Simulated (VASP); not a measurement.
# Calcium with PBEsol: from relaxation to properties, part 2 of 3

Wanted: the relaxed cell of Calcium and its properties. The start is a cell from a database of measured crystal structures.

VASP 6.6.1; PBEsol; plane waves and PAW (Ca_sv).

Still holding for the runs below: The k-mesh is coarse for a metal.

So far. Step 2 (Relaxing cell and atoms (PBEsol)): It ends with forces that vanish by symmetry and a pressure of -0.01 GPa. The volume lies -7.3 % from that of the database's start, which holds the thermal and zero-point expansion of its experiment. Step 3 (Second relaxation): It ends with forces that vanish by symmetry and a pressure of -0.02 GPa. The volume moved by under 0.01 %: the run met its threshold at the first step. The relaxed cell has a = 5.450 Å (conventional setting).

**4. Single point with fields (PBEsol)**

The relaxed cell gets a fresh self-consistent run, on a basis set for its own volume, to fix the density and to check the remaining stress.

Contents of INCAR:

```
SYSTEM = Ca
PREC = Accurate
ENCUT = 400
EDIFF = 1E-06
NELM = 100
ISMEAR = 1
SIGMA = 0.2
LREAL = .FALSE.
ALGO = Normal
GGA = PS
NBANDS = 11
LORBIT = 11
LWAVE = .FALSE.
LCHARG = .TRUE.
ISIF = 2
LELF = .TRUE.
LVHAR = .TRUE.
```

Contents of POSCAR:

```
Ca
1.0
    0.0000000000      2.7249356906      2.7249356906
    2.7249356906      0.0000000000      2.7249356906
    2.7249356906      2.7249356906      0.0000000000
Ca
1
Direct
    0.0000000000      0.0000000000      0.0000000000
```

Contents of KPOINTS:

```
Automatic mesh
0
Gamma
6 6 6
0 0 0
```

Potentials, in the order of the species: Ca_sv (PBE family, release 64).

Run with:

```sh
$ mpirun -np 2 vasp_std
```

The program printed:

```text
[banner, memory and clock lines left out]
running    2 mpi-ranks, on    1 nodes
 distrk:  each k-point on    2 cores,    1 groups
 distr:  one band on    1 cores,    2 groups

 POSCAR found type information on POSCAR Ca
 POSCAR found :  1 types and       1 ions
 [... a notice as in an earlier step ...]

 LDA part: xc-table for (Slater+PW92), standard interpolation
|                                                                             |
|           W    W    AA    RRRRR   N    N  II  N    N   GGGG   !!!           |
|           W    W   A  A   R    R  NN   N  II  NN   N  G    G  !!!           |
|           W    W  A    A  R    R  N N  N  II  N N  N  G       !!!           |
|           W WW W  AAAAAA  RRRRR   N  N N  II  N  N N  G  GGG   !            |
|           WW  WW  A    A  R   R   N   NN  II  N   NN  G    G                |
|           W    W  A    A  R    R  N    N  II  N    N   GGGG   !!!           |
|                                                                             |
|     The number of bands has been changed from the values supplied in        |
|     The orbitals not found in the WAVECAR file will be initialized with     |
|     random numbers, which is usually adequate. For correlated               |
|     calculations, however, you should redo the groundstate calculation.     |
|     I found NBANDS = 11. Now, NBANDS = 12.                                  |
|                                                                             |

 POSCAR, INCAR and KPOINTS ok, starting setup
 FFT: planning ... GRIDC
 FFT: planning ... GRID_SOFT
 FFT: planning ... GRID
 WAVECAR not read
 entering main loop
       N       E                     dE             d eps       ncg     rms          rms(c)
DAV:   1     0.575313910020E+02    0.57531E+02   -0.43024E+03   384   0.624E+02
DAV:   2    -0.799741253029E+00   -0.58331E+02   -0.57560E+02   440   0.181E+02
DAV:   3    -0.209970322259E+01   -0.13000E+01   -0.12817E+01   552   0.254E+01
DAV:   4    -0.212316998985E+01   -0.23467E-01   -0.23437E-01   460   0.315E+00
DAV:   5    -0.212359395792E+01   -0.42397E-03   -0.42395E-03   536   0.338E-01    0.232E+00
DAV:   6    -0.211558952631E+01    0.80044E-02   -0.75278E-03   424   0.933E-01    0.140E+00
DAV:   7    -0.211160111877E+01    0.39884E-02   -0.14238E-02   428   0.130E+00    0.988E-02
DAV:   8    -0.211143594937E+01    0.16517E-03   -0.93342E-04   464   0.264E-01    0.164E-02
DAV:   9    -0.211143901820E+01   -0.30688E-05   -0.77667E-05   596   0.573E-02    0.752E-03
DAV:  10    -0.211143958409E+01   -0.56590E-06   -0.35174E-06   440   0.195E-02
   1 F= -.21114396E+01 E0= -.21077975E+01  d E =-.109263E-01
```

The job ended after 3.4 s (2 MPI ranks of Intel Xeon Platinum 8488C (Sapphire Rapids), shared host; peak memory 0.24 GiB; 5.4 s of CPU time).

OUTCAR, selected parts (step 4):

```text
The static configuration has the point symmetry O_h .

 Found     16 irreducible k-points:

   k-points           NKPTS =     16   k-points in BZ     NKDIM =     16   number of bands    NBANDS=     12

   NELECT =      10.0000    total number of electrons

 E-fermi :   2.0976

 k-point     1 :       0.0000    0.0000    0.0000
  band No.  band energies     occupation
      1     -39.6770      2.00000
      2     -20.6639      2.00000
      3     -20.6639      2.00000
      4     -20.6639      2.00000
      5      -2.0486      2.00000
      6       4.4442     -0.00000
      7       4.4442     -0.00000
      8       4.4442     -0.00000
      9       5.5791     -0.00000
     10       5.5791     -0.00000
    ...

 k-point     2 :       0.1667    0.0000    0.0000
  band No.  band energies     occupation
      1     -39.6727      2.00000
      2     -20.7057      2.00000
      3     -20.6696      2.00000
      4     -20.6696      2.00000
      5      -1.5644      2.00000
      6       3.9607     -0.00000
      7       4.5847     -0.00000
      8       4.5847     -0.00000
      9       5.4828     -0.00000
     10       5.4828     -0.00000
    ...

  Total       -0.0061424     -0.0061424     -0.0061424     -0.0000000     -0.0000000      0.0000000
  in kB       -0.2431923     -0.2431923     -0.2431923     -0.0000000     -0.0000000      0.0000000
  external PRESSURE =      -0.2431923 kB  Pullay stress =       0.0000000 kB

 POSITION                                       TOTAL-FORCE (eV/Angst)
 -----------------------------------------------------------------------------------
      0.00000      0.00000      0.00000         0.000000     -0.000000      0.000000
 -----------------------------------------------------------------------------------
    total drift:                               -0.000000     -0.000000     -0.000000

  FREE ENERGIE OF THE ION-ELECTRON SYSTEM (eV)
  ---------------------------------------------------
  free  energy   TOTEN  =        -2.1114395841 eV

  energy  without entropy=       -2.1005132992  energy(sigma->0) =       -2.10779749

[... 8 parts as in an earlier step ...]

[... 5 further parts left out ...]
```

This step gave:

- SCF cycles: 10
- bands: 12
- pressure: -0.02432 GPa

Valence electrons inside each PAW sphere by angular momentum. Sphere charges, by row:

| atom | s (e) | p (e) | d (e) | tot (e) |
| --- | --- | --- | --- | --- |
| Ca1 | 2.085 | 5.831 | 0.172 | 8.088 |

ELF in the ac plane of the conventional cell at fractional y = 0.000, with atoms of Ca within 0.2 Å of it. It is the smooth field of the valence electrons, not physical close to the nuclei.

Values, 15 rows by 15 columns, each cell a mean:
```
0.67 0.71 0.54 0.14 0.21 0.56 0.70 0.73 0.72 0.65 0.37 0.11 0.35 0.68 0.68
0.70 0.62 0.31 0.09 0.27 0.56 0.65 0.66 0.66 0.62 0.41 0.13 0.18 0.51 0.68
0.39 0.25 0.09 0.13 0.34 0.45 0.41 0.38 0.39 0.43 0.41 0.21 0.09 0.18 0.35
0.11 0.11 0.16 0.27 0.28 0.18 0.12 0.11 0.11 0.15 0.23 0.29 0.21 0.13 0.11
0.36 0.40 0.44 0.33 0.13 0.09 0.23 0.37 0.32 0.15 0.09 0.23 0.41 0.41 0.37
0.65 0.64 0.55 0.26 0.09 0.31 0.62 0.70 0.66 0.47 0.15 0.15 0.43 0.62 0.65
0.72 0.70 0.55 0.20 0.15 0.55 0.71 0.67 0.69 0.66 0.32 0.11 0.39 0.66 0.72
0.73 0.70 0.54 0.19 0.18 0.60 0.70 0.63 0.67 0.70 0.37 0.11 0.38 0.66 0.73
0.71 0.68 0.55 0.22 0.13 0.47 0.69 0.70 0.71 0.62 0.23 0.12 0.41 0.65 0.70
0.55 0.56 0.52 0.29 0.10 0.20 0.47 0.60 0.55 0.31 0.09 0.18 0.45 0.56 0.56
0.20 0.24 0.31 0.32 0.18 0.10 0.13 0.18 0.15 0.09 0.13 0.28 0.34 0.27 0.21
0.16 0.11 0.10 0.20 0.32 0.29 0.22 0.19 0.20 0.26 0.33 0.27 0.13 0.09 0.14
0.58 0.44 0.17 0.10 0.31 0.52 0.55 0.54 0.55 0.55 0.44 0.16 0.09 0.31 0.54
0.70 0.68 0.44 0.11 0.24 0.56 0.68 0.70 0.70 0.64 0.40 0.11 0.25 0.62 0.71
0.64 0.70 0.58 0.16 0.20 0.55 0.71 0.73 0.72 0.65 0.36 0.11 0.39 0.70 0.67
```
Columns run along a (5.4 Å), rows up along c (5.4 Å), edges of the conventional cell, whose origin can differ from the input's. Atoms in or near the plane, at fractional coordinates: Ca at (0.00, 0.00), Ca at (0.50, 0.50).

Electrostatic potential energy in the ac plane of the conventional cell at fractional y = 0.000, with atoms of Ca within 0.2 Å of it. With pseudopotentials it is smooth inside the atoms' cores, unlike the true potential.

Ten even steps from '0' (-34 eV) to '9' (4 eV), each cell a mean:
```
014799999998630
246899999998753
668899999999876
888998888899988
999988666789999
999986423578999
999974100368999
999974100268999
999975211468999
999987544688999
999998777889999
788999999999887
457899999998864
125899999998641
014799999998620
```
Columns run along a (5.4 Å; values clipped at the 3rd and 97th percentile), rows up along c (5.4 Å), edges of the conventional cell, whose origin can differ from the input's. Atoms in or near the plane, at fractional coordinates: Ca at (0.00, 0.00), Ca at (0.50, 0.50).

Valence density in the ac plane of the conventional cell at fractional y = 0.000, with atoms of Ca within 0.2 Å of it. It is the smooth field of the valence electrons, not physical close to the nuclei.

Ten even steps from '_' (0.1 e/Å³) to '@' (6.6 e/Å³), each cell a mean:
```
%%==..____________________--##
--..______________________..--
______________________________
______________________________
______________________________
____________..--::____________
__________..++%%**::__________
__________..**@@%%--__________
____________--**++..__________
______________....____________
______________________________
______________________________
..__________________________..
++--______________________..==
@@++..____________________--%%
```
Columns run along a (5.4 Å), rows up along c (5.4 Å), edges of the conventional cell, whose origin can differ from the input's. Atoms in or near the plane, at fractional coordinates: Ca at (0.00, 0.00), Ca at (0.50, 0.50).

In this run the pressure is -0.02 GPa, small enough to go on.

**5. Bands along the symmetry lines (PBEsol)**

The mesh alone shows little of the dispersion and can miss band extrema, so KPOINTS_OPT adds a path through the symmetry points after the self-consistent cycle.

Contents of INCAR:

```
SYSTEM = Ca
PREC = Accurate
ENCUT = 400
EDIFF = 1E-06
NELM = 100
ISMEAR = 1
SIGMA = 0.2
LREAL = .FALSE.
ALGO = Normal
GGA = PS
NBANDS = 16
LORBIT = 11
LWAVE = .FALSE.
LCHARG = .FALSE.
KPAR = 2
```

POSCAR is that of step 4.

KPOINTS is that of step 4.

Contents of KPOINTS_OPT:

```
Line mode
16
Line-mode
Reciprocal
  0.00000000   0.00000000   0.00000000 GAMMA
  0.50000000   0.00000000   0.50000000 X

  0.50000000   0.00000000   0.50000000 X
  0.50000000   0.25000000   0.75000000 W

  0.50000000   0.25000000   0.75000000 W
  0.37500000   0.37500000   0.75000000 K

  0.37500000   0.37500000   0.75000000 K
  0.00000000   0.00000000   0.00000000 GAMMA

  0.00000000   0.00000000   0.00000000 GAMMA
  0.50000000   0.50000000   0.50000000 L

  0.50000000   0.50000000   0.50000000 L
  0.62500000   0.25000000   0.62500000 U

  0.62500000   0.25000000   0.62500000 U
  0.50000000   0.25000000   0.75000000 W

  0.50000000   0.25000000   0.75000000 W
  0.50000000   0.50000000   0.50000000 L

  0.50000000   0.50000000   0.50000000 L
  0.37500000   0.37500000   0.75000000 K

  0.62500000   0.25000000   0.62500000 U
  0.50000000   0.00000000   0.50000000 X
```

Run with:

```sh
$ mpirun -np 2 vasp_std
```

The program printed:

```text
[... set-up lines as in an earlier step ...]
 entering main loop
       N       E                     dE             d eps       ncg     rms          rms(c)
DAV:   1     0.631039365513E+02    0.63104E+02   -0.41978E+03   520   0.468E+02
DAV:   2    -0.788272452058E+00   -0.63892E+02   -0.62556E+02   648   0.152E+02
DAV:   3    -0.209852281364E+01   -0.13103E+01   -0.13016E+01   608   0.206E+01
DAV:   4    -0.212278118259E+01   -0.24258E-01   -0.24250E-01   648   0.277E+00
DAV:   5    -0.212357672650E+01   -0.79554E-03   -0.79554E-03   656   0.395E-01    0.232E+00
DAV:   6    -0.211557454149E+01    0.80022E-02   -0.69306E-03   544   0.704E-01    0.139E+00
DAV:   7    -0.211160278641E+01    0.39718E-02   -0.13746E-02   544   0.971E-01    0.958E-02
DAV:   8    -0.211143694239E+01    0.16584E-03   -0.62884E-04   648   0.198E-01    0.173E-02
DAV:   9    -0.211143945054E+01   -0.25082E-05   -0.54171E-05   680   0.435E-02    0.351E-03
DAV:  10    -0.211143937288E+01    0.77654E-07   -0.33405E-06   608   0.127E-02
   1 F= -.21114394E+01 E0= -.21077974E+01  d E =-.109260E-01
 Start KPOINTS_OPT (optional k-point list driver)
k-point batch [1-16\160]
       N       E                     dE             ncg
DAV:   1    -0.219270260214E+04   -0.49099E+04      512
DAV:   2    -0.324750331740E+04   -0.10548E+04      640
DAV:   3    -0.327169598087E+04   -0.24193E+02      680
DAV:   4    -0.327199060048E+04   -0.29462E+00      648
DAV:   5    -0.327199502721E+04   -0.44267E-02      688
DAV:   6    -0.327199510361E+04   -0.76397E-04      656
DAV:   7    -0.327199510557E+04   -0.19642E-05      592
DAV:   8    -0.327199510563E+04   -0.57112E-07      448
[...]
k-point batch [145-160\160]
       N       E                     dE             ncg
DAV:   1    -0.218935831236E+04   -0.76076E+04      512
DAV:   2    -0.318639990097E+04   -0.99704E+03      640
DAV:   3    -0.320510697740E+04   -0.18707E+02      600
DAV:   4    -0.320546227907E+04   -0.35530E+00      696
DAV:   5    -0.320546859607E+04   -0.63170E-02      600
DAV:   6    -0.320546872816E+04   -0.13210E-03      704
DAV:   7    -0.320546873098E+04   -0.28145E-05      600
DAV:   8    -0.320546873103E+04   -0.53840E-07      560
```

Run time: 18 s. Hardware: 2 MPI ranks; peak memory 0.28 GiB; 35 s of CPU time.

OUTCAR, selected parts (step 5):

```text
   k-points           NKPTS =     16   k-points in BZ     NKDIM =     16   number of bands    NBANDS=     16

   NELECT =      10.0000    total number of electrons

 E-fermi :   2.0976

 k-point     1 :       0.0000    0.0000    0.0000
  band No.  band energies     occupation
      1     -39.6772      2.00000
      2     -20.6641      2.00000
      3     -20.6641      2.00000
      4     -20.6641      2.00000
      5      -2.0486      2.00000
      6       4.4441     -0.00000
      7       4.4441     -0.00000
      8       4.4441     -0.00000
      9       5.5790     -0.00000
     10       5.5790     -0.00000
    ...

  Total       -0.0061066     -0.0061066     -0.0061066      0.0000000      0.0000000     -0.0000000
  in kB       -0.2417737     -0.2417737     -0.2417737      0.0000000      0.0000000     -0.0000000
  external PRESSURE =      -0.2417737 kB  Pullay stress =       0.0000000 kB

 POSITION                                       TOTAL-FORCE (eV/Angst)
 -----------------------------------------------------------------------------------
      0.00000      0.00000      0.00000         0.000000      0.000000     -0.000000
 -----------------------------------------------------------------------------------
    total drift:                               -0.000000     -0.000000     -0.000000

  FREE ENERGIE OF THE ION-ELECTRON SYSTEM (eV)
  ---------------------------------------------------
  free  energy   TOTEN  =        -2.1114393729 eV

  energy  without entropy=       -2.1005133558  energy(sigma->0) =       -2.10779737

[... 9 parts as in an earlier step ...]

[... 7 further parts left out ...]
```

This step gave:

| Item | Value |
| --- | --- |
| bands | 16 |
| pressure | -0.02418 GPa |

Electronic bands along the path, in eV, zero at the Fermi level; # counts the bands kept:

| point | #1 | #2 | #3 | #4 | #5 |
| --- | --- | --- | --- | --- | --- |
| Γ | -4.15 | 2.35 | 2.35 | 2.35 | 3.48 |
| 0.53 of the way | -2.58 | 1.19 | 2.10 | 3.05 | 3.05 |
| X | -0.54 | 0.50 | 1.00 | 4.20 | 4.40 |
| 0.47 of the way | -0.29 | 0.53 | 0.89 | 3.52 | 4.40 |
| W | 0.14 | 0.67 | 0.67 | 2.61 | 4.40 |
| 0.47 of the way | 0.04 | 0.50 | 0.77 | 2.91 | 4.26 |
| K | -0.03 | 0.36 | 0.83 | 3.33 | 4.11 |
| 0.47 of the way | -2.40 | 1.18 | 1.93 | 2.83 | 3.06 |
| Γ | -4.15 | 2.35 | 2.35 | 2.35 | 3.48 |
| 0.47 of the way | -3.22 | 1.49 | 2.50 | 2.50 | 3.45 |
| L | -1.06 | -0.16 | 2.23 | 2.23 | 4.21 |
| 0.47 of the way | -0.60 | -0.13 | 1.69 | 2.55 | 4.13 |
| U | -0.03 | 0.36 | 0.83 | 3.33 | 4.11 |
| 0.47 of the way | 0.03 | 0.47 | 0.78 | 2.98 | 4.23 |
| W | 0.14 | 0.67 | 0.67 | 2.61 | 4.40 |
| 0.53 of the way | -0.45 | -0.11 | 1.55 | 2.62 | 4.06 |
| L | -1.06 | -0.16 | 2.23 | 2.23 | 4.21 |
| 0.47 of the way | -0.60 | -0.13 | 1.69 | 2.55 | 4.13 |
| K | -0.03 | 0.36 | 0.83 | 3.33 | 4.11 |
| jump to U | -0.03 | 0.36 | 0.83 | 3.33 | 4.11 |
| 0.53 of the way | -0.41 | 0.51 | 0.95 | 3.90 | 4.34 |
| X | -0.54 | 0.50 | 1.00 | 4.20 | 4.40 |

The electronic bands as a text plot (rows in eV, shown from -4.1 to 6.3 only):

```
    6.1 |        ***   *  *                      *              *
    5.6 |          ****  *              **        *     *
    5.2 |            ****                 ************** *******
    4.8 |          **  **  *                    *   **        **
    4.3 |       *********** **           ***********  ***********
    3.9 |   ****  **     **   *        **    **     **      ** *
    3.5 |***  *         *  **  ********        *             **
    3.0 |  * *      *  * *** ***             ** *   *       *
    2.6 | ***        **     * ***  *****    *    *** **   **
    2.2 |*** *                * *****   ****           ***
    1.7 |   * *              ***     *      *        **   **
    1.3 |    * **          ***        *      *      *       *
    0.8 |     ** ************          *      ******         ****
    0.4 |       ****** ****             *     **** *         ****
    0.0 |           ******               **********************
   -0.5 |        ***      *                 *        *     *   **
   -0.9 |       *                         **          *****
   -1.3 |      *           *             *
   -1.8 |                   *           *
   -2.2 |     *              *         *
   -2.6 |    *
   -3.1 |   *                 *       *
   -3.5 |                      *     *
   -3.9 |***                    *****
         Γ       X    W  K        Γ      L     U  W     L   K|U X
```

There is no gap at this level.

Of the bands kept, 2 cross the Fermi level on this path.

[end of part 2 of 3]

[Lines on the potential files, build, host, timing and source positions are cut from VASP's logs without a mark.]

[Logs are printed without paths, hosts, clocks, repeated set-up lines and the standing remarks that a program may print on its own settings, such as how far it seeks lower states.]

[Hosts, paths, dates, database ids (printed as entryN), source tags and the programs' standing remarks are cut or masked in the printed files.]

[A measured line is paired with the nearest computed mode of its activity, which favours agreement.]

[In band tables of VASP the shares of atoms and orbitals are scaled to a sum of 1 inside the atoms' spheres.]
